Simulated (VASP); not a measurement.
Input of a VASP 6.6.1 run:

Contents of INCAR:

```
SYSTEM = Sr3Si8
PREC     = Accurate       ! precision mode
ENCUT    = 520            ! plane-wave cutoff, eV
EDIFF    = 1E-6           ! SCF threshold, eV
ISMEAR   = 0              ! smearing method
SIGMA    = 0.1            ! smearing width, eV
LREAL    = .FALSE.        ! projectors in reciprocal space
LASPH    = .TRUE.         ! aspherical terms in the spheres
NELM     = 60             ! most SCF steps
ALGO     = Normal         ! electronic algorithm
ISIF     = 2              ! what is computed and relaxed
LWAVE    = .FALSE.        ! write WAVECAR
LCHARG   = .FALSE.        ! write CHGCAR
GGA      = PE             ! functional
NBANDS   = 42             ! bands
```

The input KPOINTS:

```
regular mesh
0
G
  2 2 2
  0 0 0
```

Contents of POSCAR:

```
Sr3Si8
1.0
    6.5825150000      0.0000000000      0.0000000000
    0.0000000000      6.5825150000      0.0000000000
    0.0000000000      0.0000000000      6.5825150000
Si Sr
8 3
Direct
    0.0951870220      0.0974261358      0.0878161311
    0.1759482508      0.8381524387      0.3375436288
    0.4127325194      0.9204481874      0.5870623918
    0.3356955510      0.1782294457      0.8321854185
    0.5854684722      0.4194134005      0.9140158435
    0.6497916070      0.6594219687      0.6483774059
    0.9253552783      0.5773279666      0.4276239401
    0.8238895012      0.3156735685      0.1800915000
    0.3797414818      0.3803576596      0.3650358564
    0.8771811382      0.1213990397      0.6248049568
   -0.0018515719      0.6736841466      0.9452848949
```

Potentials or basis: VASP PAW PBE potentials, release 64 (Si, Sr_sv).

Run with:

```bash
$ cat potpaw_PBE.64/Si/POTCAR potpaw_PBE.64/Sr_sv/POTCAR > POTCAR
$ mpirun -np 1 vasp_std > vasp.out
```

Estimate the pressure.

-0.2 GPa.

Estimate the largest force.

1.124 eV/Å.

What does it give for the band gap on the k mesh?

None (metal or under the smearing width).

Forces in eV/Å, atoms in the order of the input:
```
Si  -0.187 -0.031 -0.031
Si  -0.067  0.052  0.041
Si  -0.115  0.023  0.120
Si  -0.107  0.102  0.075
Si  -0.016  0.109  0.066
Si  -0.056  0.083  0.088
Si  -0.101  0.120  0.000
Si  -0.096  0.026  0.053
Sr  -0.073 -0.009  0.019
Sr  -0.071  0.014  0.058
Sr   0.887 -0.488 -0.488
```

Caveat: the k mesh is coarse (spacing up to 0.48 Å⁻¹), so the values aren't converged.

Timing: the PBE single point behind this (11 atoms in its input) needed 74 s of wall time on one MPI rank of AMD EPYC 9R45 (Zen 5). The host was shared, so the time is rough.
